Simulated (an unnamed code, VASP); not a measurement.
# AlN: VASP beside the unnamed code

One calculation is typed for both programs; each brings its own data sets. How far apart do they land? The structure shown is the start of the unnamed-code relaxation below; VASP solves that cell, so the two are compared at the walk's first step.

Program: the unnamed code. Level of theory: plane waves, with VASP 6.6.1 beside it; LDA. Results are calculated unless marked as measured.

**1. Starting point**

The structure is trigonal, space group R3m (No. 160). Conventional cell: a = 2.948 Å, b = 2.948 Å, c = 7.606 Å, α = 90.00°, β = 90.00°, γ = 120.00°. Nearest to N lie 4 Al at 1.83 to 1.87 Å. Nearest to Al lie 4 N at 1.83 to 1.87 Å. Farther neighbours and most contacts between anions are not listed.

**2. The unnamed code: relaxation, LDA**

The unnamed code runs on its PAW soft_1 files.

The two programs are compared at the cell with which this relaxation starts, whose forces are those of its first step.

File input.yaml:

```yaml
crystal:
  lattice:
    - [0.074341582, 2.1585443658, 2.1585443658]
    - [2.1585443658, 0.074341582, 2.1585443658]
    - [2.1585443658, 2.1585443658, 0.074341582]
  atoms:
    - { symbol: "N", position: [0.2478618096, 0.2478618096, 0.2478618096] }
    - { symbol: Al, position: [0.0021381904, 0.0021381904, 0.0021381904] }
  conventional_axes: [[-1, 1, 0], [0, -1, 1], [1, 1, 1]]
kpoints:
  mp_grid: { grid: [12, 12, 12] }
hamiltonian:
  xc: lda
  pseudopotentials: { kind: paw, paw: { folder: soft_1 }, xc_functional: pbe }
scf:
  occupations: { method: fixed }
output:
  forces: true
  stress: true
  eigenvalues: true
relax:
  adjacent_minimum: "off"
  f_tol: 0.001
  max_steps: 60
  cell: { stress_tol: 0.01, fix: [a, b, gamma] }
```

Run with:

```sh
dft run input.yaml --threads 4 --pin off --max-ram 10240MiB --backend cpu --events-out ev --progress --plain --runs-dir out
```

Numbers of over 12 decimals in the logs are rounded to 6 here.

The log of the run:

```text
Engine: dft, x86_64-unknown-linux-gnu
Pseudopotentials: kind: paw
Pseudopotential: N, paw, valence charge 5, recommended cutoff 420 eV (normal), soft_1/N.paw
Pseudopotential: Al, paw, valence charge 3, recommended cutoff 420 eV (normal), soft_1/Al.paw
Functional definition: SPW92
  exchange = slater_x
  correlation = pw_c
Crystal: 2 atoms, lattice volume = 19.076 Å³
Basis set: ecut = 420 eV, 357 PW (Γ)
Bands: 8, of which v1, the nominal top of the filled ones, is band 4 counted from 1 (3 counted from 0)
Symmetry: 6 space group operations
Space group: R3m (ITA 160), of the structure as read, at distance tolerance 2.7e-5 Å
k-points: 189 of 1728 (time reversal used)
Non-local potential: N, projectors of the file, l = 0: 2, l = 1: 2, l = 2: 1
Non-local potential: Al, projectors of the file, l = 0: 2, l = 1: 2, l = 2: 1
PAW form: soft (Blöchl's): semilocal exchange-correlation on the pseudo side does not see the compensation charge
PAW frozen core: N, regenerated for the run's functional, and the local potential with it (the file was generated under x = pbe(κ = 0.804, μ = 0.219515), c = pbe(β = 0.066725))
PAW frozen core: Al, regenerated for the run's functional, and the local potential with it (the file was generated under x = pbe(κ = 0.804, μ = 0.219515), c = pbe(β = 0.066725))
PAW one-centre angular grid: N, 110 points (default); XC on 64 Gauss nodes
PAW one-centre angular grid: Al, 110 points (default); XC on 64 Gauss nodes
Initial density: superposition of atomic densities (chi_scale 0.1, normalization cell, long waves kept (reshape's long-wave potential 0.00 eV rms))
Initial wavefunctions: pseudopotential atomic-orbital guess
Functional: x = slater, c = lda
SCF iter   1: F=—  HF=-891.406222 eV  |F-HF|=—  |Δ(HF+E_count)|=         —  Δρ=1.51e-1  dr2=5.02e0  ethr=3.10e-3  ⟨swp⟩=4.2  Hψ=9869  notcnv=0  defer=23
preconditioner: auto → none  [insulator: Δε(μ)=5.654 eV  Ē_g=17.369 eV  n_scr=0 (ndim 8)  ℏωp=24.0 eV  f_vac=0.000  ε∞_Penn≈2.9]
SCF iter   2: F=—  HF=-889.925891 eV  |F-HF|=—  |Δ(HF+E_count)|=    1.48e0  Δρ=7.73e-2  dr2=6.54e-1  ethr=3.10e-3  ⟨swp⟩=2.8  Hψ=4732  notcnv=0  defer=275
SCF iter   3: F=—  HF=-889.717889 eV  |F-HF|=—  |Δ(HF+E_count)|=   2.08e-1  Δρ=2.27e-2  dr2=4.88e-2  ethr=3.10e-3  ⟨swp⟩=2.4  Hψ=3389  notcnv=0  defer=358
SCF iter   4: F=—  HF=-889.696174 eV  |F-HF|=—  |Δ(HF+E_count)|=   2.17e-2  Δρ=7.65e-4  dr2=4.33e-5  ethr=6.10e-4  ⟨swp⟩=2.0  Hψ=1976  notcnv=0  defer=378
SCF iter   5: F=—  HF=-889.696150 eV  |F-HF|=—  |Δ(HF+E_count)|=   2.44e-5  Δρ=2.81e-4  dr2=6.31e-6  ethr=5.41e-7  ⟨swp⟩=2.1  Hψ=2267  notcnv=0  defer=374
SCF iter   6: F=—  HF=-889.696146 eV  |F-HF|=—  |Δ(HF+E_count)|=   3.52e-6  Δρ=5.79e-5  dr2=3.07e-7  ethr=7.89e-8  ⟨swp⟩=2.0  Hψ=2268  notcnv=0  defer=376
SCF iter   7: F=-889.696146 eV  HF=-889.696146 eV  |F-HF|=3.57e-9  |Δ(HF+E_count)|=   1.04e-7  Δρ=8.96e-6  dr2=7.44e-9  ethr=1.25e-9  ⟨swp⟩=6.3  Hψ=7599  notcnv=0
SCF 1 converged in 7 iterations: F = -889.696146 eV  dr2 = 7.44e-9
  greatest PAW one-centre occupation: 0.788 electrons in one spin orbital (limit 2), on the N atom at site 0 (counted from 0), in its partial waves of l = 0
relax step   1: F+E_penalty+E_count = -889.69614631 eV  Δ(F+E_penalty+E_count) = +0.000e0 eV  max|allowed force component| = 9.510e-2 eV/Å  Δτ_max = 0.0000 Å  P = +17.035 GPa  Ω = 19.076 Å³  fix = [a, b, gamma]  reactions: a +24.909, b +24.909 GPa  (7 SCF iters, dr2 threshold 1.00e-7 eV, accepted)
[...]
relax step   3: F+E_penalty+E_count = -889.69723828 eV  Δ(F+E_penalty+E_count) = -3.758e-4 eV  max|allowed force component| = 1.537e-2 eV/Å  Δτ_max = 0.0044 Å  P = +15.913 GPa  Ω = 19.140 Å³  energy of the carried Pulay correction = -1.526e-4 eV  fix = [a, b, gamma]  reactions: a +23.689, b +23.689 GPa  (4 SCF iters, dr2 threshold 2.00e-7 eV, accepted)
[...]
relax step   4: F+E_penalty+E_count = -889.69724576 eV  Δ(F+E_penalty+E_count) = -7.483e-6 eV  max|allowed force component| = 1.303e-6 eV/Å  Δτ_max = 0.0006 Å  P = +15.833 GPa  Ω = 19.148 Å³  energy of the carried Pulay correction = -1.707e-4 eV  fix = [a, b, gamma]  reactions: a +23.746, b +23.746 GPa  (3 SCF iters, dr2 threshold 2.00e-7 eV, accepted)
[...]
relax step   5: F+E_penalty+E_count = -889.69742878 eV  Δ(F+E_penalty+E_count) = -1.830e-4 eV  max|allowed force component| = 5.761e-6 eV/Å  Δτ_max = 0.0000 Å  P = +15.848 GPa  Ω = 19.148 Å³  fix = [a, b, gamma]  reactions: a +23.752, b +23.752 GPa  stress off target by 3.90e-2 GPa on what of the cell is left free  SCF on the basis re-selected at this cell (its energy is not comparable with the rows above)  (5 SCF iters)
[...]
relax step   6: F+E_penalty+E_count = -889.69742544 eV  Δ(F+E_penalty+E_count) = +3.331e-6 eV  max|allowed force component| = 5.545e-5 eV/Å  Δτ_max = 0.0000 Å  P = +15.827 GPa  Ω = 19.149 Å³  energy of the carried Pulay correction = -3.492e-6 eV  fix = [a, b, gamma]  reactions: a +23.742, b +23.742 GPa  (3 SCF iters, dr2 threshold 3.80e-9 eV, accepted)
[...]
relax step   7: F+E_penalty+E_count = -889.69742640 eV  Δ(F+E_penalty+E_count) = -9.610e-7 eV  max|allowed force component| = 5.418e-5 eV/Å  Δτ_max = 0.0000 Å  P = +15.827 GPa  Ω = 19.149 Å³  fix = [a, b, gamma]  reactions: a +23.742, b +23.742 GPa  stress off target by 2.62e-3 GPa on what of the cell is left free  SCF on the basis re-selected at this cell (its energy is not comparable with the rows above)  (4 SCF iters)
basis re-selected at this cell: Δ(F+E_penalty+E_count) = -9.610e-7 eV, ΔP = -0.000 GPa vs the last step (what re-selecting the basis moved, of the pressure what is left beyond the Pulay correction that the steps carried, after the strain that the cell walked since its last selection, with what the two solves' SCF thresholds leave and, on support functions, any second-order correction that the steps lacked; it is no m [...]
SCF converged after 4 iterations
Free energy (F): -889.697426 eV
Harris-Foulkes:  -889.697426 eV  (|F-HF|=3.41e-13)
Internal energy: -889.697426 eV  (E = F + TS)
E sigma→0 (E₀):  -889.697426 eV
Fermi energy:    7.800203 eV
--- Per-component energies (eV) ---
  E_band       = 19.470363
  E_kinetic    = 159.731633
  E_local      = -201.662379  (includes V_loc(G=0)·N_el)
  E_nonlocal   = 47.430720
  E_hartree    = 74.004992
  E_xc         = -99.020843
  E_vxc        = -107.934805  (∫ρ·V_xc dr)
  E_paw        = -565.184551  (= ΣΔE_a)
  E_vpaw       = -26.105661  (= ΣTr[D̂ρ^β])
  E_aug_tail   = 0.000874  (compensation charges beyond the density's cutoff)
  E_ewald      = -305.133632
  E_core_change = 0.135761  (= ΣΔE_core)
  E_smearing   = -0.000000  (= −TS)
  E_closure    = -0.000000  (closes the sum)
  Σ components = -889.697426   (vs F -889.697426, Δ=0.00e0)
--- Forces (eV/Å), atoms counted from 1 ---
  atom   1  N      0.00005420     0.00005420     0.00005420
  atom   2  Al    -0.00005416    -0.00005416    -0.00005416
  max |Σ_I F_I| component: 3.90e-8 eV/Å
--- Stress (GPa, compression-positive) ---
       15.827335      -7.914976      -7.914976
       -7.914976      15.827335      -7.914976
       -7.914976      -7.914976      15.827335
  P = ⅓ Tr σ = 15.8273 GPa (158.273 kbar)
--- Band table (eV; the first three rows and the last of 189) ---
  k-point 0: bands = ["-7.7275", "7.2060", "7.8002", "7.8002", "12.4639", "19.8898", "21.3351", "21.3351"]
  k-point 1: bands = ["-7.6096", "7.0202", "7.3666", "7.7528", "12.9053", "20.0229", "21.0204", "21.4175"]
  k-point 2: bands = ["-7.2662", "5.8285", "7.1646", "7.6279", "13.7673", "19.9959", "20.4773", "21.2954"]
  k-point 188: bands = ["-5.5848", "1.0804", "7.4191", "7.4191", "16.1443", "17.8524", "19.7394", "19.7394"]
--- Relaxed structure (5 steps of the walk, 5 accepted, 2 SCFs on fresh bases) ---
  F+E_penalty+E_count = -889.69742640 eV   max|allowed force component| = 5.418e-5 eV/Å   (the final SCF, on the basis selected at the relaxed cell)
  cell:  # Å, volume = 19.1492 Å³
    - [0.079961, 2.164164, 2.164164]
    - [2.164164, 0.079961, 2.164164]
    - [2.164164, 2.164164, 0.079961]
  atoms:
    - { symbol: N, position: [0.247080, 0.247080, 0.247080] }
    - { symbol: Al, position: [0.00291989, 0.00291989, 0.00291989] }
```

The job ended after 4.2 s (4 threads of Intel Xeon Platinum 8559C (Emerald Rapids), shared host; peak memory 0.4 GiB).

**3. VASP: single point, LDA, start cell, pair 1**

The same cell, functional (in two slightly different forms) and mesh now go to VASP, with its own data sets.

Lines of VASP's logs that name or quote its potential files are left out.

File INCAR:

```
SYSTEM = AlN
PREC = Accurate
ENCUT = 520
EDIFF = 1E-06
NELM = 120
ISMEAR = 0
SIGMA = 0.01
LREAL = .FALSE.
ALGO = Normal
GGA = CA
NBANDS = 10
LORBIT = 11
LWAVE = .FALSE.
LCHARG = .FALSE.
ISIF = 2
LASPH = .TRUE.
GGA_COMPAT = .FALSE.
EFERMI = MIDGAP
KPAR = 2
```

File POSCAR:

```
AlN
1.0
    0.0743420000      2.1585440000      2.1585440000
    2.1585440000      0.0743420000      2.1585440000
    2.1585440000      2.1585440000      0.0743420000
N Al
1 1
Direct
    0.2478618582      0.2478618582      0.2478618582
    0.0021382556      0.0021382556      0.0021382556
```

File KPOINTS:

```
Automatic mesh
0
Gamma
12 12 12
0 0 0
```

PAW data sets: N and Al (LDA family, release 64).

Run with:

```sh
mpirun -np 2 vasp_std
```

The log of the run:

```text
[banner, memory and clock lines left out]
running    2 mpi-ranks, on    1 nodes
 distrk:  each k-point on    1 cores,    2 groups
 distr:  one band on    1 cores,    1 groups

 POSCAR found type information on POSCAR N Al
 POSCAR found :  2 types and       2 ions
 LDA part: xc-table for (Slater(with rela. corr.)+CA(PZ))
 , standard interpolation
 POSCAR, INCAR and KPOINTS ok, starting setup
 FFT: planning ... GRIDC
 FFT: planning ... GRID_SOFT
 FFT: planning ... GRID
 WAVECAR not read
 entering main loop
       N       E                     dE             d eps       ncg     rms          rms(c)
DAV:   1     0.720912416044E+01    0.72091E+01   -0.41145E+03  4020   0.676E+02
DAV:   2    -0.183752924555E+02   -0.25584E+02   -0.24684E+02  4546   0.132E+02
DAV:   3    -0.189931062338E+02   -0.61781E+00   -0.61718E+00  4432   0.193E+01
DAV:   4    -0.189955369546E+02   -0.24307E-02   -0.24306E-02  4236   0.145E+00
DAV:   5    -0.189955569235E+02   -0.19969E-04   -0.19969E-04  4318   0.126E-01    0.915E+00
DAV:   6    -0.163366890897E+02    0.26589E+01   -0.13141E+01  3972   0.197E+01    0.314E+00
DAV:   7    -0.162815849177E+02    0.55104E-01   -0.12117E-01  4306   0.268E+00    0.204E+00
DAV:   8    -0.162524111516E+02    0.29174E-01   -0.27205E-02  4052   0.158E+00    0.339E-01
DAV:   9    -0.162521931211E+02    0.21803E-03   -0.10427E-03  4326   0.228E-01    0.183E-01
DAV:  10    -0.162522116336E+02   -0.18512E-04   -0.80437E-05  4142   0.674E-02    0.318E-02
DAV:  11    -0.162522095925E+02    0.20411E-05   -0.64647E-06  4138   0.202E-02    0.633E-03
DAV:  12    -0.162522096466E+02   -0.54163E-07   -0.40428E-07  2098   0.530E-03
   1 F= -.16252210E+02 E0= -.16252210E+02  d E =0.000000E+00
```

Parts of OUTCAR (step 3):

```text
ion  position               nearest neighbor table
   1  0.248  0.248  0.248-   2 1.83   2 1.83   2 1.83   2 1.87
   2  0.002  0.002  0.002-   1 1.83   1 1.83   1 1.83   1 1.87

  LATTYP: Found a trigonal (rhomboedric) cell.
 ALAT       =     3.0535473032
 COS(alpha) =     0.5341240275

 Subroutine GETGRP returns: Found  6 space group operations
 (whereof  6 operations were pure point group operations)

The static configuration has the point symmetry C_3v.

 Found    189 irreducible k-points:

   k-points           NKPTS =    189   k-points in BZ     NKDIM =    189   number of bands    NBANDS=     10

   dimension x,y,z NGX =    24 NGY =   24 NGZ =   24
   dimension x,y,z NGXF=    48 NGYF=   48 NGZF=   48

   ENCUT  =  520.0 eV  38.22 Ry    6.18 a.u.   5.68  5.68  5.68*2*pi/ulx,y,z

   NELECT =       8.0000    total number of electrons

 k-points in reciprocal lattice and weights: Automatic mesh
   0.00000000  0.00000000  0.00000000       0.001
   0.08333333 -0.00000000 -0.00000000       0.003
   0.16666667  0.00000000  0.00000000       0.003
   0.25000000  0.00000000  0.00000000       0.003
   0.33333333 -0.00000000 -0.00000000       0.003
   0.41666667  0.00000000  0.00000000       0.003
   0.50000000  0.00000000  0.00000000       0.002
   0.08333333  0.08333333  0.00000000       0.003
   0.16666667  0.08333333  0.00000000       0.007
[...]
-0.41666667  0.50000000  0.41666667       0.003
   0.50000000  0.50000000  0.50000000       0.001

 average (electrostatic) potential at core
       1 -58.8955       2 -68.7004

 E-fermi :   8.2776

 k-point     1 :       0.0000    0.0000    0.0000
  band No.  band energies     occupation
      1      -8.7776      2.00000
      2       6.2471      2.00000
      3       6.7605      2.00000
      4       6.7605      2.00000
      5      11.5196      0.00000
      6      18.9478      0.00000
      7      20.3117      0.00000
      8      20.3117      0.00000
      9      24.7924      0.00000
    ...

 k-point     2 :       0.0833   -0.0000   -0.0000
  band No.  band energies     occupation
      1      -8.6590      2.00000
      2       6.0307      2.00000
      3       6.3580      2.00000
      4       6.7138      2.00000
      5      11.9580      0.00000
      6      19.0747      0.00000
      7      20.0064      0.00000
      8      20.4010      0.00000
      9      23.5172      0.00000
    ...

 k-point     3 :       0.1667    0.0000    0.0000
  band No.  band energies     occupation
      1      -8.3138      2.00000
      2       4.8008      2.00000
      3       6.1910      2.00000
      4       6.5907      2.00000
      5      12.8173      0.00000
      6      19.0040      0.00000
      7      19.5111      0.00000
      8      20.3044      0.00000
      9      22.5084      0.00000
    ...

  Total        2.1430156      2.1430156      2.1430156     -0.9482699     -0.9482699     -0.9482699
  in kB      179.9908103    179.9908103    179.9908103    -79.6447148    -79.6447148    -79.6447148
  external PRESSURE =     179.9908103 kB  Pullay stress =       0.0000000 kB

  energy-cutoff  :      520.00
  volume of cell :       19.08
      direct lattice vectors                 reciprocal lattice vectors
     0.074342000  2.158544000  2.158544000    -0.243961210  0.235838733  0.235838733
     2.158544000  0.074342000  2.158544000     0.235838733 -0.243961210  0.235838733
     2.158544000  2.158544000  0.074342000     0.235838733  0.235838733 -0.243961210

 POSITION                                       TOTAL-FORCE (eV/Angst)
 -----------------------------------------------------------------------------------
      1.08847      1.08847      1.08847        -0.104957     -0.104957     -0.104957
      0.00939      0.00939      0.00939         0.104957      0.104957      0.104957
 -----------------------------------------------------------------------------------
    total drift:                               -0.000150     -0.000150     -0.000150

  FREE ENERGIE OF THE ION-ELECTRON SYSTEM (eV)
  ---------------------------------------------------
  free  energy   TOTEN  =       -16.2522096466 eV

  energy  without entropy=      -16.2522096466  energy(sigma->0) =      -16.25220965

 total charge
# of ion       s       p       d       tot
------------------------------------------
    1        1.218   2.678   0.000   3.896
    2        0.392   0.508   0.000   0.900
--------------------------------------------------
tot          1.610   3.186   0.000   4.796

[... 3 further parts left out ...]
```

The gap is read on the k-mesh alone, so it is an upper bound where the band edges lie off the mesh.

**4. Comparison**

Known differences besides the potentials themselves: the two LDA forms differ slightly; fixed occupations in the unnamed code, narrow Gaussian smearing in VASP; the cutoff is 420 eV in the unnamed code and 520 eV in VASP; VASP's log shows a relativistic correction to its local exchange, the unnamed code's none. Total energies have different zeros and are not compared.

Forces (eV/Å; atoms numbered as in POSCAR):

```csv
atom,"unnamed code x, y, z","VASP x, y, z"
N1,"-0.095, -0.095, -0.095","-0.105, -0.105, -0.105"
Al2,"0.095, 0.095, 0.095","0.105, 0.105, 0.105"
```

The forces differ by 9.8 meV/Å r.m.s., which is 9.4 % of the r.m.s. force of 0.105 eV/Å (both taken over all components).

**5. The unnamed code: relaxation, LDA**

The two programs are compared at the cell with which this relaxation starts, whose forces are those of its first step. The cell compared in this pair holds 19.73 Å³, against 19.08 Å³ for the pair before.

The structure compared here is the start of the unnamed-code relaxation; VASP solves that cell, so the two are compared at the walk's first step.

input.yaml, the sections that differ from step 2:

```yaml
crystal:
  lattice:
    - [0.0343560388, 2.161979714, 2.161979714]
    - [2.161979714, 0.0343560388, 2.161979714]
    - [2.161979714, 2.161979714, 0.0343560388]
  atoms:
    - { symbol: "N", position: [0.2493247651, 0.2493247651, 0.2493247651] }
    - { symbol: Al, position: [0.0006752349, 0.0006752349, 0.0006752349] }
  conventional_axes: [[-1, 1, 0], [0, -1, 1], [1, 1, 1]]
# kpoints, hamiltonian, scf, output, relax: as in step 2
```

Run with:

```sh
dft run input.yaml --threads 4 --pin off --max-ram 10240MiB --backend cpu --events-out ev --progress --plain --runs-dir out
```

The log of the run:

```text
[...]
Crystal: 2 atoms, lattice volume = 19.729 Å³
Basis set: ecut = 420 eV, 381 PW (Γ)
Bands: 8, of which v1, the nominal top of the filled ones, is band 4 counted from 1 (3 counted from 0)
Symmetry: 6 space group operations
[...]
k-points: 189 of 1728 (time reversal used)
[...]
--- Band table (eV; the first three rows and the last of 189) ---
[...]
--- Relaxed structure (5 steps of the walk, 5 accepted, 2 SCFs on fresh bases) ---
[...]
cell:  # Å, volume = 19.8036 Å³
    - [0.039838, 2.167461, 2.167461]
    - [2.167461, 0.039838, 2.167461]
    - [2.167461, 2.167461, 0.039838]
  atoms:
    - { symbol: N, position: [0.248611, 0.248611, 0.248611] }
    - { symbol: Al, position: [0.00138891, 0.00138891, 0.00138891] }
[key lines of the parts left out:]
SCF converged after 4 iterations
Free energy (F): -889.783875 eV
Fermi energy:    7.303758 eV
P = ⅓ Tr σ = 7.3724 GPa (73.724 kbar)
```

It took 4.9 s on 4 threads of Intel Xeon Platinum 8559C (Emerald Rapids), shared host; peak memory 0.41 GiB.

(Continued in part 2 of 2.)

[Lines on the potential files, build, host, timing and source positions are cut from VASP's logs without a mark.]

[Logs are printed without paths, hosts, clocks, repeated set-up lines and the standing remarks that a program may print on its own settings, such as how far it seeks lower states.]

[Hosts, paths, dates, database ids (printed as entryN), source tags and the programs' standing remarks are cut or masked in the printed files.]

[VASP runs that did not converge can be left out without a line of their own.]
